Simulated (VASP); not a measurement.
# Al2ZnTe4 (I-4) in VASP: single point with LDA

Aim: the single point of Al2ZnTe4 with LDA.

All numbers are computed with VASP 6.6.1; they aren't measurements. Logs are shortened: lines on timing, memory, paths and dates and some standing lists are left out, and cuts for length are marked.

## 1. The cell of the first run

The structure is tetragonal, space group I-4 (No. 82). Conventional cell: a = 5.897 Å, b = 5.897 Å, c = 11.675 Å, α = 90.00°, β = 90.00°, γ = 90.00°. Al (site symmetry -4) has 4 Te at 2.61 Å within 3.4 Å. Al (site symmetry -4) has 4 Te at 2.62 Å within 3.5 Å. Within 3.4 Å of Zn (site symmetry -4) lie 4 Te at 2.61 Å. Within 3.4 Å of Te (site symmetry 1) lie 2 Al at 2.61 to 2.62 Å and 1 Zn at 2.61 Å.

## 2. Single point, LDA

Contents of INCAR:

```
ALGO = Normal ; EDIFF = 1E-6
ENCUT = 520 ; ISIF = 2
ISMEAR = 0 ; LASPH = True
LCHARG = True ; LELF = True
LREAL = False ; LVHAR = True
LWAVE = False ; NBANDS = 30
NELM = 100 ; PREC = Accurate
SIGMA = 0.02
```

Contents of KPOINTS:

```
k-points
0
Gamma
  8 8 8
```

Contents of POSCAR:

```
Al2ZnTe4
1.0
   -2.9482791886      2.9482791886      5.8376344015
    2.9482791886     -2.9482791886      5.8376344015
    2.9482791886      2.9482791886     -5.8376344015
Al Zn Te
2 1 4
Direct
    0.5000000000      0.5000000000      0.0000000000
    0.7500000000      0.2500000000      0.5000000000
    0.0000000000      0.0000000000      0.0000000000
    0.3656873922      0.4031480709      0.5000812764
    0.5968519291      0.0969332056     -0.0374606787
    0.9030667944      0.8656061158      0.4999187236
    0.1343938842      0.6343126078      0.0374606787
```

Potentials or basis: VASP PAW LDA potentials, release 64 (Al, Zn, Te).

Started as:

```sh
$ cat potpaw_LDA.64/Al/POTCAR potpaw_LDA.64/Zn/POTCAR potpaw_LDA.64/Te/POTCAR > POTCAR
$ mpirun -np 1 vasp_std > vasp.out
```

OUTCAR:

```text
EDIFF = 1E-6
   ENCUT = 520
   ISIF = 2
   ISMEAR = 0
   LASPH = True
   LREAL = False
   NELM = 100
   PREC = Accurate

 ion  position               nearest neighbor table
   1  0.500  0.500  0.000-   5 2.61   6 2.61   4 2.61   7 2.61
   2  0.750  0.250  0.500-   6 2.62   4 2.62   7 2.62   5 2.62
   3  0.000  0.000  0.000-   6 2.61   5 2.61   7 2.61   4 2.61
   4  0.366  0.403  0.500-   1 2.61   3 2.61   2 2.62
   5  0.597  0.097  0.963-   1 2.61   3 2.61   2 2.62
   6  0.903  0.866  0.500-   1 2.61   3 2.61   2 2.62
   7  0.134  0.634  0.037-   1 2.61   3 2.61   2 2.62

  LATTYP: Found a body centered tetragonal cell.
 ALAT       =     5.8965583772
 C/A-ratio  =     1.9800141127

  Lattice vectors:

 A1 = (  -2.9482791886,   2.9482791886,   5.8376344015)
 A2 = (   2.9482791886,  -2.9482791886,   5.8376344015)
 A3 = (   2.9482791886,   2.9482791886,  -5.8376344015)

Analysis of symmetry for initial positions (statically):
=====================================================================
 Subroutine PRICEL returns:
 Original cell was already a primitive cell.

 Routine SETGRP: Setting up the symmetry group for a
 body centered tetragonal supercell.

 Subroutine GETGRP returns: Found  4 space group operations
 (whereof  4 operations were pure point group operations)
 out of a pool of 16 trial point group operations.

The static configuration has the point symmetry S_4 .

Analysis of symmetry for dynamics (positions and initial velocities):
=====================================================================
 Subroutine PRICEL returns:
 Original cell was already a primitive cell.

 Routine SETGRP: Setting up the symmetry group for a
 body centered tetragonal supercell.

 Subroutine GETGRP returns: Found  4 space group operations
 (whereof  4 operations were pure point group operations)
 out of a pool of 16 trial point group operations.

The dynamic configuration has the point symmetry S_4 .

 Subroutine INISYM returns: Found  4 space group operations
 (whereof  4 operations are pure point group operations),
 and found     1 'primitive' translations

----------------------------------------------------------------------------------------

                                     Primitive cell

[... 101 lines left out ...]
   LREAL  =      F    real-space projection
   EDIFFG = 0.1E-04   stopping-criterion for IOM
   NSW    =      0    number of steps for IOM
   IBRION =     -1    ionic relax: 0-MD 1-quasi-New 2-CG
   NFREE  =      0    steps in history (QN), initial steepest desc. (CG)
   ISIF   =      2    stress and relaxation
   ISYM   =      2    0-nonsym 1-usesym 2-fastsym
   POTIM  = 0.5000    time-step for ionic-motion
   TEBEG  =    0.0;   TEEND  =   0.0 temperature during run
   PSTRESS=    0.0 pullay stress
   NELECT =      42.0000    total number of electrons
   NUPDOWN=      -1.0000    fix difference up-down
   EMIN   =  10.00;   EMAX   =-10.00  energy-range for DOS
   EFERMI =   0.00;   METHOD = LEGACY
   ISMEAR =     0;   SIGMA  =   0.02  broadening in eV -4-tet -1-fermi 0-gaus
   EFERMI_NEDOS =   21; number of points for ismear=-14 and -15
   IALGO  =     38    algorithm
   IMIX   =      4    mixing-type and parameters
     AMIX     =   0.40;   BMIX     =  1.00
     AMIX_MAG =   1.60;   BMIX_MAG =  1.00
  volume/ion in A,a.u.               =      29.00       195.67
  Fermi-wavevector in a.u.,A,eV,Ry     =   0.968307  1.829836 12.757083  0.937619
  Thomas-Fermi vector in A             =   2.098266
   LORBIT       =      0    0 simple, 1 ext, 2 COOP (PROOUT), +10 PAW based schemes
   GGA     = CA    functional components
   LHFCALC =     F    Hartree Fock is set to
   AEXX    =    0.0000 exact exchange contribution
   IVDW    =     0    specifies the selected vdW correction
   LEPSILON=     F    determine dielectric tensor
   LRPA    =     F    only Hartree local field effects (RPA)
 non-spin polarized calculation
 Gauss-broadening in eV      SIGMA  =   0.02
  energy-cutoff  :      520.00
  volume of cell :      202.97
 maximum number of plane-waves:      5492
 NGX is ok and might be reduce to    54
   NGX = 27   NGY = 27   NGZ = 27

 number of electron      41.9999996 magnetization

 Free energy of the ion-electron system (eV)
  ---------------------------------------------------
  ext. energy  EPLUGINS =         0.00000000
  ---------------------------------------------------
  free energy    TOTEN  =       -28.34835748 eV

  energy without entropy =      -28.34835748  energy(sigma->0) =      -28.34835748

 E-fermi :   4.4996     XC(G=0):  -9.1744

 val. band max:        4.3696096241   @ k =   0.0000   0.0000   0.0000
 cond. band min:       5.8303488093   @ k =   0.5000   0.5000   0.5000
 fundamental gap:      1.4607391852
 Fermi energy:         4.4995535685

 k-point     1 :       0.0000    0.0000    0.0000
  band No.  band energies     occupation
      1      -7.7068      2.00000
      2      -6.1150      2.00000
      3      -6.1150      2.00000
      4      -6.1029      2.00000
      5      -2.5673      2.00000
      6      -2.5205      2.00000
[... 781 lines left out ...]
     29       9.4041      0.00000
     30       9.6821      0.00000

 [... further k-points ...]

------------------------ aborting loop because EDIFF is reached ----------------------------------------

  FORCE on cell =-STRESS in cart. coord.  units (eV):
  Direction    XX          YY          ZZ          XY          YZ          ZX
  --------------------------------------------------------------------------------------
  -------------------------------------------------------------------------------------
  Total        0.2575605      0.2575605      0.2483869     -0.0000000      0.0000000     -0.0000000
  in kB        2.0330859      2.0330859      1.9606727     -0.0000000      0.0000000     -0.0000000
  external PRESSURE =       2.0089482 kB  Pullay stress =       0.0000000 kB

 VOLUME and BASIS-vectors are now :
 -----------------------------------------------------------------------------
  energy-cutoff  :      520.00
  volume of cell :      202.97
      direct lattice vectors                 reciprocal lattice vectors
    -2.948279189  2.948279189  5.837634401     0.000000000  0.169590452  0.085651133
     2.948279189 -2.948279189  5.837634401     0.169590452  0.000000000  0.085651133
     2.948279189  2.948279189 -5.837634401     0.169590452  0.169590452  0.000000000

 POSITION                                       TOTAL-FORCE (eV/Angst)
 -----------------------------------------------------------------------------------
      0.00000      0.00000      5.83763         0.000000      0.000000      0.000000
      0.00000      2.94828      2.91882         0.000000     -0.000000      0.000000
      0.00000      0.00000      0.00000         0.000000      0.000000      0.000000
      1.58482      1.36393      1.56889         0.014568     -0.019099      0.013916
      1.36393      4.31173     -1.56889        -0.019099     -0.014568     -0.013916
      1.36346      1.58434      7.40652        -0.014568      0.019099      0.013916
      1.58434     -1.36346      4.26875         0.019099      0.014568     -0.013916
 -----------------------------------------------------------------------------------
    total drift:                               -0.000000     -0.000000     -0.000000

  FREE ENERGIE OF THE ION-ELECTRON SYSTEM (eV)
  ---------------------------------------------------
  free  energy   TOTEN  =       -28.3483574813 eV

  energy  without entropy=      -28.3483574813  energy(sigma->0) =      -28.34835748
```

It took 9.4 min on 1 thread of Intel Xeon Platinum 8488C (Sapphire Rapids), shared host; peak memory 0.61 GiB.

What came out:

```
Free energy            : -28.3484 eV
Pressure               : 0.2 GPa
Largest force          : 0.028 eV/Å
Band gap on the k mesh : 1.46 eV (least direct gap 1.66 eV)
```

Forces on the atoms (eV/Å):
```
Al   0.000  0.000  0.000
Al   0.000  0.000  0.000
Zn   0.000  0.000  0.000
Te   0.015 -0.019  0.014
Te  -0.019 -0.015 -0.014
Te  -0.015  0.019  0.014
Te   0.019  0.015 -0.014
```

Caveat: spin-orbit coupling is left out, which moves the levels of the heavy elements. A k mesh can miss the band edges.
